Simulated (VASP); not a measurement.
# BaC2: band structure with PBE

Crystal: BaC2.

```
CELL_PARAMETERS angstrom
-2.20352 2.20352 3.63449
2.20352 -2.20352 3.63449
2.20352 2.20352 -3.63449
ATOMIC_POSITIONS crystal
Ba 0.00000 0.00000 0.00000
C 0.41299 0.41299 0.00000
C 0.58701 0.58701 0.00000
```

The cell comes from a database or a generator and needn't be the stable form of this composition.

```yaml
Program: VASP 6.6.1
Task: band structure
Functional: PBE
Potentials_or_basis: VASP PAW PBE potentials, release 64 (Ba_sv_GW, C_GW)
Cutoff: 450 eV
k_mesh: 8 × 8 × 8
Occupations: gaussian, width 0.02 eV
Spin: no spin polarisation
Further_INCAR_settings: ALGO = Normal; EDIFF = 1e-06; NBANDS = 16
```

- Band gap on the k mesh: 1.67 eV, indirect (least direct gap 2.34 eV)
- Band gap along the path: 1.67 eV, indirect (least direct gap 2.34 eV)

Levels at the corners of the path, in eV from the valence-band top:
```csv
point,band 6,band 7,band 8,band 9,band 10,band 11,band 12,band 13
Γ,-2.56,-1.61,-0.81,-0.81,3.32,3.32,3.91,4.84
X,-2.68,-1.15,-0.84,-0.68,1.67,5.58,6.42,7.57
X,-2.68,-1.15,-0.84,-0.68,1.67,5.58,6.42,7.57
Y,-2.85,-1.51,-1.15,-0.45,2.84,5.59,5.82,6.93
Y,-2.85,-1.51,-1.15,-0.45,2.84,5.59,5.82,6.93
S,-2.95,-1.69,-1.38,-0.35,4.40,4.95,5.81,6.87
S,-2.95,-1.69,-1.38,-0.35,4.40,4.95,5.81,6.87
Γ,-2.56,-1.61,-0.81,-0.81,3.32,3.32,3.91,4.84
Γ,-2.56,-1.61,-0.81,-0.81,3.32,3.32,3.91,4.84
Z,-2.95,-0.95,-0.95,-0.20,2.87,6.05,6.47,6.47
Z,-2.95,-0.95,-0.95,-0.20,2.87,6.05,6.47,6.47
S1,-2.95,-1.69,-1.38,-0.35,4.40,4.95,5.81,6.87
S1,-2.95,-1.69,-1.38,-0.35,4.40,4.95,5.81,6.87
N,-3.41,-1.89,-1.56,0.00,4.65,5.41,5.51,6.11
N,-3.41,-1.89,-1.56,0.00,4.65,5.41,5.51,6.11
P,-3.16,-1.06,-1.06,-0.01,3.15,3.15,6.65,7.66
P,-3.16,-1.06,-1.06,-0.01,3.15,3.15,6.65,7.65
Y1,-2.85,-1.51,-1.15,-0.45,2.84,5.59,5.82,6.93
Y1,-2.85,-1.51,-1.15,-0.45,2.84,5.59,5.82,6.93
Z,-2.95,-0.95,-0.95,-0.20,2.87,6.05,6.47,6.47
X,-2.68,-1.15,-0.84,-0.68,1.67,5.58,6.42,7.57
P,-3.16,-1.06,-1.06,-0.01,3.15,3.15,6.65,7.65
```

Run time: 66 s on 1 thread of Intel(R) Xeon(R) 6975P-C (Granite Rapids), with other jobs on the host, peak memory 0.32 GiB.

Caveat: the log is that of the step along the path at fixed density, whose energy, stress, charges and moments have no meaning; spin-orbit coupling is left out, which moves the levels of the heavy elements. Expect the measured gap to be larger: semilocal functionals such as PBE lack the derivative discontinuity.
